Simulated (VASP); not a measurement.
LaPb3: single point with PBEsol

LaPb3:

```
La Pb
1.0
     4.89300    0.00000    0.00000
     0.00000    4.89300    0.00000
     0.00000    0.00000    4.89300
La Pb
1 3
Direct
  0.00000 0.00000 0.00000
  0.00000 0.50000 0.50000
  0.50000 0.00000 0.50000
  0.50000 0.50000 0.00000
```

| Quantity | Value |
| --- | --- |
| Program | VASP 6.6.1 |
| Task | single point |
| Functional | PBEsol |
| Potentials or basis | VASP PAW PBE potentials, release 64 (La, Pb_d) |
| Cutoff | 520 eV |
| k mesh | 4 × 4 × 4 |
| Occupations | methfessel-paxton, width 0.1 eV |
| Spin | no spin polarisation |

| Quantity | Value |
| --- | --- |
| Pressure | 0.1 GPa |

Levels at points of the mesh, in eV from the Fermi level:
| k point | band 23 | band 24 | band 25 | band 26 | band 27 | band 28 | band 29 | band 30 |
| --- | --- | --- | --- | --- | --- | --- | --- | --- |
| (0.00, 0.00, 0.00) | -2.51 | -2.51 | -2.51 | 0.72 | 0.72 | 0.72 | 1.42 | 1.42 |
| (0.50, 0.00, 0.00) | -2.53 | -2.53 | -1.88 | -0.33 | 0.00 | 0.00 | 0.74 | 1.63 |
| (0.50, 0.50, 0.00) | -4.09 | -1.45 | -1.45 | -1.18 | 0.11 | 0.25 | 0.25 | 1.67 |
| (0.50, 0.50, 0.50) | -4.52 | -2.71 | -2.71 | -2.71 | 1.58 | 1.58 | 1.58 | 1.70 |

Run time: 24 s on 1 thread of AMD EPYC 9R45 96-Core Processor (Zen 5) (shared host), peak memory 0.2 GiB.

Caveat: the PAW data sets were made with another functional, which shifts forces and pressure a little; spin-orbit coupling is left out, which moves the levels of the heavy elements.
